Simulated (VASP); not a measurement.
# GW on CaZn2As2, part 2 of 4

Aim: the quasiparticle gap of CaZn2As2, and what it costs to get it. The cell has space group P-3m1. The start is a cell from a database of measured crystal structures.

VASP 6.6.1, plane waves and PAW; the level of theory is named at each step.

So far. Step 2 (Relaxation): At LDA, with these data sets, the largest force is down to 0.0029 eV/Å.

### 3. Ground state

This step: LDA; plane waves and PAW (As_GW, Zn_GW, Ca_sv_GW) (VASP 6.6.1).

The orbitals come from a self-consistent LDA run with a tight EDIFF and a narrow smearing. KPOINTS_OPT adds the bands along a path, which shows whether the mesh holds the band edges.

The input, INCAR:

```
SYSTEM = CaZn2As2
PREC = Accurate
ENCUT = 350
EDIFF = 1E-08
NELM = 100
ISMEAR = 0
SIGMA = 0.01
LREAL = .FALSE.
ALGO = Normal
GGA = CA
NBANDS = 28
LORBIT = 11
LWAVE = .TRUE.
LCHARG = .FALSE.
KPAR = 2
```

The input, POSCAR:

```
CaZn2As2
1.0
    4.1620000000      0.0000000000      0.0000000000
   -2.0810000000      3.6043977306      0.0000000000
    0.0000000000      0.0000000000      7.0100000000
As Zn Ca
2 2 1
Direct
    0.3333333333      0.6666666667      0.2605814796
    0.6666666667      0.3333333333      0.7394185204
    0.3333333333      0.6666666667      0.6313316790
    0.6666666667      0.3333333333      0.3686683210
    0.0000000000      0.0000000000      0.0000000000
```

The input, KPOINTS:

```
Automatic mesh
0
Gamma
3 3 2
0 0 0
```

The input, KPOINTS_OPT:

```
Line mode
12
Line-mode
Reciprocal
  0.00000000   0.00000000   0.00000000 GAMMA
  0.50000000   0.00000000   0.00000000 M

  0.50000000   0.00000000   0.00000000 M
  0.33333333   0.33333333   0.00000000 K

  0.33333333   0.33333333   0.00000000 K
  0.00000000   0.00000000   0.00000000 GAMMA

  0.00000000   0.00000000   0.00000000 GAMMA
  0.00000000   0.00000000   0.50000000 A

  0.00000000   0.00000000   0.50000000 A
  0.50000000   0.00000000   0.50000000 L

  0.50000000   0.00000000   0.50000000 L
  0.33333333   0.33333333   0.50000000 H

  0.33333333   0.33333333   0.50000000 H
  0.00000000   0.00000000   0.50000000 A

  0.50000000   0.00000000   0.50000000 L
  0.50000000   0.00000000   0.00000000 M

  0.33333333   0.33333333   0.00000000 K
  0.33333333   0.33333333   0.50000000 H
```

Potentials, in the order of the species: As_GW, Zn_GW and Ca_sv_GW (LDA family, release 64).

Started as:

```console
$ mpirun -np 8 vasp_std
```

Output:

```text
[banner, memory and clock lines left out]
running    8 mpi-ranks, on    1 nodes
 distrk:  each k-point on    4 cores,    2 groups
 distr:  one band on    1 cores,    4 groups

 POSCAR found type information on POSCAR AsZnCa
 POSCAR found :  3 types and       5 ions
 [... a notice as in an earlier step ...]

 LDA part: xc-table for (Slater(with rela. corr.)+CA(PZ))
 , standard interpolation
 POSCAR, INCAR and KPOINTS ok, starting setup
 FFT: planning ... GRIDC
 FFT: planning ... GRID_SOFT
 FFT: planning ... GRID
 WAVECAR not read
 entering main loop
       N       E                     dE             d eps       ncg     rms          rms(c)
DAV:   1     0.435118659190E+03    0.43512E+03   -0.14299E+04   336   0.181E+03
DAV:   2     0.488837928663E+02   -0.38623E+03   -0.37440E+03   464   0.507E+02
DAV:   3    -0.234123827546E+02   -0.72296E+02   -0.70690E+02   492   0.280E+02
DAV:   4    -0.268968538999E+02   -0.34845E+01   -0.34635E+01   576   0.664E+01
DAV:   5    -0.269730583353E+02   -0.76204E-01   -0.76116E-01   552   0.109E+01    0.119E+01
DAV:   6    -0.246946793103E+02    0.22784E+01   -0.66369E+00   536   0.859E+01    0.758E+00
DAV:   7    -0.244950427474E+02    0.19964E+00   -0.38617E+00   560   0.263E+01    0.485E+00
DAV:   8    -0.244674460191E+02    0.27597E-01   -0.20630E-01   568   0.847E+00    0.192E+00
DAV:   9    -0.244530639641E+02    0.14382E-01   -0.53558E-02   536   0.190E+00    0.106E-01
DAV:  10    -0.244534109068E+02   -0.34694E-03   -0.46526E-03   520   0.510E-01    0.468E-02
DAV:  11    -0.244534340968E+02   -0.23190E-04   -0.36538E-04   584   0.196E-01    0.192E-02
DAV:  12    -0.244534398095E+02   -0.57127E-05   -0.21607E-05   568   0.686E-02    0.985E-03
DAV:  13    -0.244534399792E+02   -0.16970E-06   -0.20216E-06   568   0.180E-02    0.285E-03
DAV:  14    -0.244534400117E+02   -0.32484E-07   -0.29425E-07   584   0.967E-03    0.655E-04
DAV:  15    -0.244534400099E+02    0.18408E-08   -0.12343E-07   480   0.571E-03    0.277E-04
DAV:  16    -0.244534400062E+02    0.36780E-08   -0.13046E-08   336   0.163E-03
   1 F= -.24453440E+02 E0= -.24453440E+02  d E =-.399868E-21
 Start KPOINTS_OPT (optional k-point list driver)
k-point batch [1-6\108]
       N       E                     dE             ncg
DAV:   1     0.163120506250E+04    0.52179E+03      336
DAV:   2    -0.728499556593E+03   -0.23597E+04      452
DAV:   3    -0.121734910385E+04   -0.48885E+03      440
DAV:   4    -0.125904981858E+04   -0.41701E+02      560
DAV:   5    -0.126066439991E+04   -0.16146E+01      576
DAV:   6    -0.126073418125E+04   -0.69781E-01      576
DAV:   7    -0.126073973742E+04   -0.55562E-02      576
DAV:   8    -0.126074021034E+04   -0.47292E-03      576
DAV:   9    -0.126074025161E+04   -0.41268E-04      576
DAV:  10    -0.126074025524E+04   -0.36249E-05      576
DAV:  11    -0.126074025556E+04   -0.31824E-06      576
DAV:  12    -0.126074025558E+04   -0.23534E-07      408
DAV:  13    -0.126074025558E+04   -0.32276E-08      384
[...]
k-point batch [103-108\108]
       N       E                     dE             ncg
DAV:   1     0.149914794906E+04   -0.56508E+04      336
DAV:   2    -0.847637793483E+03   -0.23468E+04      452
DAV:   3    -0.133542980920E+04   -0.48779E+03      464
DAV:   4    -0.136170530686E+04   -0.26275E+02      576
DAV:   5    -0.136232253768E+04   -0.61723E+00      552
DAV:   6    -0.136234688970E+04   -0.24352E-01      584
DAV:   7    -0.136234819265E+04   -0.13030E-02      552
DAV:   8    -0.136234827576E+04   -0.83110E-04      576
DAV:   9    -0.136234828241E+04   -0.66586E-05      552
DAV:  10    -0.136234828298E+04   -0.57007E-06      536
DAV:  11    -0.136234828304E+04   -0.51896E-07      496
DAV:  12    -0.136234828304E+04   -0.37901E-08      392
 writing wavefunctions
```

Elapsed: 34 s, on 8 MPI ranks of Intel Xeon Platinum 8559C (Emerald Rapids), shared host; peak memory 1.2 GiB.

OUTCAR, selected parts (step 3):

```text
The static configuration has the point symmetry D_3d.

 Found      6 irreducible k-points:

   k-points           NKPTS =      6   k-points in BZ     NKDIM =      6   number of bands    NBANDS=     28

   ENCUT  =  350.0 eV  25.72 Ry    5.07 a.u.   6.35  6.35 10.69*2*pi/ulx,y,z

   NELECT =      44.0000    total number of electrons

 E-fermi :   5.2332

 k-point     1 :       0.0000    0.0000    0.0000
  band No.  band energies     occupation
    ...
     18       3.6761      2.00000
     19       3.6761      2.00000
     20       5.0108      2.00000
     21       5.0791      2.00000
     22       5.0791      2.00000
     23       5.2974      0.00000
     24       5.8379      0.00000
     25       7.0044      0.00000
     26       7.5299      0.00000
     27       7.5305      0.00000
    ...

 k-point     2 :       0.3333    0.0000    0.0000
  band No.  band energies     occupation
    ...
     18       0.5117      2.00000
     19       1.5840      2.00000
     20       2.8164      2.00000
     21       3.5271      2.00000
     22       3.8270      2.00000
     23       5.8861      0.00000
     24       7.2647      0.00000
     25       8.0200      0.00000
     26       8.5199      0.00000
     27       8.5989      0.00000
    ...

  Total       -2.5113181     -2.5113181     -3.2560783      0.0000000      0.0000000     -0.0000000
  in kB      -38.2612817    -38.2612817    -49.6081038      0.0000000      0.0000000     -0.0000000
  external PRESSURE =     -42.0435557 kB  Pullay stress =       0.0000000 kB

  energy-cutoff  :      350.00
  volume of cell :      105.16
      direct lattice vectors                 reciprocal lattice vectors
     4.162000000  0.000000000  0.000000000     0.240269101  0.138719430  0.000000000
    -2.081000000  3.604397731  0.000000000     0.000000000  0.277438861  0.000000000
     0.000000000  0.000000000  7.010000000     0.000000000  0.000000000  0.142653352

 POSITION                                       TOTAL-FORCE (eV/Angst)
 -----------------------------------------------------------------------------------
     -0.00000      2.40293      1.82668         0.000000      0.000000     -0.153499
      2.08100      1.20147      5.18332        -0.000000     -0.000000      0.153499
     -0.00000      2.40293      4.42564        -0.000000      0.000000     -0.039615
      2.08100      1.20147      2.58436         0.000000      0.000000      0.039615
      0.00000      0.00000      0.00000         0.000000      0.000000      0.000000
 -----------------------------------------------------------------------------------
    total drift:                               -0.000000      0.000000      0.000000

  FREE ENERGIE OF THE ION-ELECTRON SYSTEM (eV)
  ---------------------------------------------------
  free  energy   TOTEN  =       -24.4534400062 eV

  energy  without entropy=      -24.4534400062  energy(sigma->0) =      -24.45344001

 total charge
# of ion       s       p       d       tot
------------------------------------------
    1        1.180   1.619   0.020   2.818
    2        1.180   1.619   0.020   2.818
    3        0.517   0.448   9.742  10.707
    4        0.517   0.448   9.742  10.707
    5        2.201   5.884   0.308   8.392
--------------------------------------------------
tot          5.593  10.018  19.830  35.441

[... 3 parts as in an earlier step ...]

[... 7 further parts left out ...]
```

This step gave:

- free energy (TOTEN): -24.45 eV
- Fermi energy: 5.233 eV
- pressure: -4.204 GPa
- least gap on mesh and path: 0.2183 eV
- least direct gap on mesh and path: 0.2183 eV

The highest empty bands on the path are converged less tightly, to about 0.1 eV. Electronic bands along the path, in eV, zero at the valence-band top; v1 is the highest filled band, c1 the lowest empty one:

| point | v4 | v3 | v2 | v1 | c1 | c2 | c3 | c4 |
| --- | --- | --- | --- | --- | --- | --- | --- | --- |
| Γ | -1.40 | -0.07 | 0.00 | 0.00 | 0.22 | 0.76 | 1.93 | 2.45 |
| 0.55 of the way | -3.10 | -2.07 | -1.18 | -1.04 | 1.04 | 2.02 | 2.93 | 3.26 |
| M | -3.25 | -2.51 | -2.33 | -1.51 | 0.51 | 2.44 | 2.51 | 4.01 |
| 0.45 of the way | -3.45 | -3.10 | -2.32 | -1.93 | 1.73 | 2.58 | 2.67 | 3.52 |
| K | -4.44 | -2.58 | -2.58 | -2.42 | 2.55 | 2.81 | 2.81 | 3.46 |
| 0.55 of the way | -3.04 | -2.34 | -1.45 | -0.80 | 1.71 | 2.30 | 2.63 | 3.05 |
| Γ | -1.40 | -0.07 | 0.00 | 0.00 | 0.22 | 0.76 | 1.93 | 2.45 |
| 0.45 of the way | -1.28 | -1.25 | -0.26 | -0.26 | 0.25 | 1.45 | 2.47 | 2.50 |
| A | -0.88 | -0.88 | -0.81 | -0.81 | 0.31 | 1.53 | 2.45 | 2.45 |
| 0.45 of the way | -2.26 | -1.86 | -1.84 | -0.95 | 1.36 | 2.00 | 2.56 | 3.01 |
| L | -2.73 | -2.64 | -1.29 | -1.26 | 0.98 | 1.37 | 1.78 | 2.08 |
| 0.45 of the way | -3.32 | -2.69 | -2.01 | -1.43 | 1.29 | 1.91 | 2.41 | 2.81 |
| H | -4.05 | -3.08 | -1.91 | -1.91 | 1.71 | 1.71 | 3.46 | 4.14 |
| 0.45 of the way | -2.67 | -2.43 | -1.81 | -1.61 | 1.67 | 1.98 | 2.78 | 3.27 |
| A | -0.88 | -0.88 | -0.81 | -0.81 | 0.31 | 1.53 | 2.45 | 2.45 |
| jump to L | -2.73 | -2.64 | -1.29 | -1.26 | 0.98 | 1.37 | 1.78 | 2.08 |
| 0.45 of the way | -2.97 | -2.59 | -1.74 | -1.38 | 0.72 | 1.69 | 2.18 | 2.95 |
| M | -3.25 | -2.51 | -2.33 | -1.51 | 0.51 | 2.44 | 2.51 | 4.03 |
| jump to K | -4.44 | -2.58 | -2.58 | -2.42 | 2.55 | 2.81 | 2.81 | 3.46 |
| 0.45 of the way | -4.30 | -2.68 | -2.31 | -2.31 | 2.29 | 2.29 | 2.98 | 3.75 |
| H | -4.05 | -3.08 | -1.91 | -1.91 | 1.71 | 1.71 | 3.46 | 4.14 |

Of the projections kept (As, Zn, Ca), the largest for each band there; the rest of the weight can lie on other orbitals:

| point | v4 | v3 | v2 | v1 | c1 | c2 | c3 | c4 |
| --- | --- | --- | --- | --- | --- | --- | --- | --- |
| Γ | As 0.61 | As 0.83 | As 0.79 | As 0.79 | Zn 0.74 | As 0.52 | Ca 0.72 | Ca 0.74 |
| M | As 0.64 | As 0.64 | As 0.54 | As 0.63 | Zn 0.47 | As 0.51 | Ca 0.52 | Ca 0.72 |
| K | As 0.53 | As 0.63 | As 0.63 | As 0.64 | Ca 0.63 | Ca 0.54 | Ca 0.54 | Ca 0.77 |
| Γ | As 0.61 | As 0.83 | As 0.79 | As 0.79 | Zn 0.74 | As 0.52 | Ca 0.72 | Ca 0.74 |
| A | As 0.67 | As 0.67 | As 0.64 | As 0.64 | Zn 0.68 | Zn 0.54 | Ca 0.79 | Ca 0.79 |
| L | As 0.60 | As 0.60 | As 0.72 | As 0.74 | Ca 0.70 | Zn 0.73 | Ca 0.39 | Zn 0.65 |

The cell has a gap of 0.218 eV on mesh and path and a pressure of -4.2 GPa, which holds the misfit of the given cell and coordinates with this functional, and any error of cutoff, mesh and data sets. Spin-orbit coupling is left out, which can shift or reorder these edges. Forces of up to 0.15 eV/Å remain in these settings.

### 4. Empty bands, pseudo set GW light

ALGO = Exact makes the empty bands from the converged ground state in one step. LOPTICS writes the k-derivatives of the orbitals (WAVEDER), which give the long-wavelength limit of the screening.

The input, INCAR:

```
SYSTEM = CaZn2As2
PREC = Accurate
ENCUT = 350
ISMEAR = 0
SIGMA = 0.01
LREAL = .FALSE.
GGA = CA
NBANDS = 584
ALGO = Exact
NELM = 1
LWAVE = .TRUE.
LCHARG = .FALSE.
LOPTICS = .TRUE.
NEDOS = 1000
CSHIFT = 0.1
```

POSCAR is that of step 3.

KPOINTS is that of step 3.

Started as:

```console
$ mpirun -np 8 vasp_std
```

Output:

```text
[banner, memory and clock lines left out]
running    8 mpi-ranks, on    1 nodes
 distrk:  each k-point on    8 cores,    1 groups
 distr:  one band on    1 cores,    8 groups

 POSCAR found type information on POSCAR AsZnCa
 POSCAR found :  3 types and       5 ions
 [... a notice as in an earlier step ...]

 LDA part: xc-table for (Slater(with rela. corr.)+CA(PZ))
 , standard interpolation
 found WAVECAR, reading the header
  number of bands has changed, file:    28 present:   584
  trying to continue reading WAVECAR, but it might fail
 POSCAR, INCAR and KPOINTS ok, starting setup
 FFT: planning ... GRIDC
 FFT: planning ... GRID_SOFT
 FFT: planning ... GRID
 reading WAVECAR
 random initialization beyond band           28
 the WAVECAR file was read successfully
 initial charge from wavefunction
 entering main loop
       N       E                     dE             d eps       ncg     rms          rms(c)
DIA:   1    -0.244534400081E+02   -0.24453E+02    0.00000E+00     0   0.000E+00
   1 F= -.24453440E+02 E0= -.24453440E+02  d E =-.158155E-50
 writing wavefunctions
 optical routines
 imaginary and real dielectric function
 recalculating local potential from charge density
 direction            1
 direction            2
 direction            3
```

Wall time 16 s (8 MPI ranks); peak memory 1.5 GiB; 1.9 min of CPU time.

Parts of OUTCAR (step 4):

```text
The static configuration has the point symmetry D_3d.

 Found      6 irreducible k-points:

   k-points           NKPTS =      6   k-points in BZ     NKDIM =      6   number of bands    NBANDS=    584

   NELECT =      44.0000    total number of electrons

 E-fermi :   5.1838

 k-point     1 :       0.0000    0.0000    0.0000
  band No.  band energies     occupation
    ...
     18       3.6761      2.00000
     19       3.6761      2.00000
     20       5.0108      2.00000
     21       5.0791      2.00000
     22       5.0791      2.00000
     23       5.2973      0.00000
     24       5.8379      0.00000
     25       7.0045      0.00000
     26       7.5299      0.00000
     27       7.5299      0.00000
    ...

 k-point     2 :       0.3333    0.0000    0.0000
  band No.  band energies     occupation
    ...
     18       0.5117      2.00000
     19       1.5840      2.00000
     20       2.8164      2.00000
     21       3.5271      2.00000
     22       3.8270      2.00000
     23       5.8861      0.00000
     24       7.2647      0.00000
     25       8.0200      0.00000
     26       8.5198      0.00000
     27       8.5989      0.00000
    ...

  Total       -2.5081665     -2.5081665     -3.2525527     -0.0000000      0.0000000      0.0000000
  in kB      -38.2132655    -38.2132655    -49.5543883     -0.0000000      0.0000000      0.0000000
  external PRESSURE =     -41.9936398 kB  Pullay stress =       0.0000000 kB

 POSITION                                       TOTAL-FORCE (eV/Angst)
 -----------------------------------------------------------------------------------
     -0.00000      2.40293      1.82668        -0.000000      0.000000     -0.153471
      2.08100      1.20147      5.18332         0.000000     -0.000000      0.153471
     -0.00000      2.40293      4.42564         0.000000     -0.000000     -0.039690
      2.08100      1.20147      2.58436        -0.000000      0.000000      0.039690
      0.00000      0.00000      0.00000        -0.000000      0.000000      0.000000
 -----------------------------------------------------------------------------------
    total drift:                               -0.000000      0.000000      0.000000

  FREE ENERGIE OF THE ION-ELECTRON SYSTEM (eV)
  ---------------------------------------------------
  free  energy   TOTEN  =       -24.4534400081 eV

  energy  without entropy=      -24.4534400081  energy(sigma->0) =      -24.45344001

 plasma frequency squared (from intraband transitions) (eV^2)
  --------------------------------------------------------------------------------------
       0.000       0.000       0.000
       0.000       0.000       0.000
       0.000       0.000       0.000

[... 7 parts as in an earlier step ...]

[... 5 further parts left out ...]
```

The gap is read on the k-mesh alone, so it is an upper bound where the band edges lie off the mesh.

A gap read on the k-mesh alone can miss the band edges.

Numbers from this step:

```
gap on the k-mesh              : 0.2182 eV
least direct gap on the k-mesh : 0.2182 eV
```

WAVECAR now holds 584 bands for 44 electrons. Its independent-particle dielectric tensor has xx, yy, zz = 79.4, 79.4, 47.4 on this mesh, which isn't tested for convergence in mesh or bands and lacks local fields. A value this large is set by the few k points at the smallest gap, and it enters the screening of any GW step.

(Part 2 of 4 ends here.)

[Lines on the potential files, build, host, timing and source positions are cut from VASP's logs without a mark.]

[Logs are printed without paths, hosts, clocks, repeated set-up lines and the standing remarks that a program may print on its own settings, such as how far it seeks lower states.]

[Hosts, paths, dates, database ids (printed as entryN), source tags and the programs' standing remarks are cut or masked in the printed files.]

[Pressures printed for these runs are not shown converged in the cutoff: they can be off by several GPa and have the wrong sign.]

[In band tables of VASP the shares of atoms and orbitals are scaled to a sum of 1 inside the atoms' spheres.]
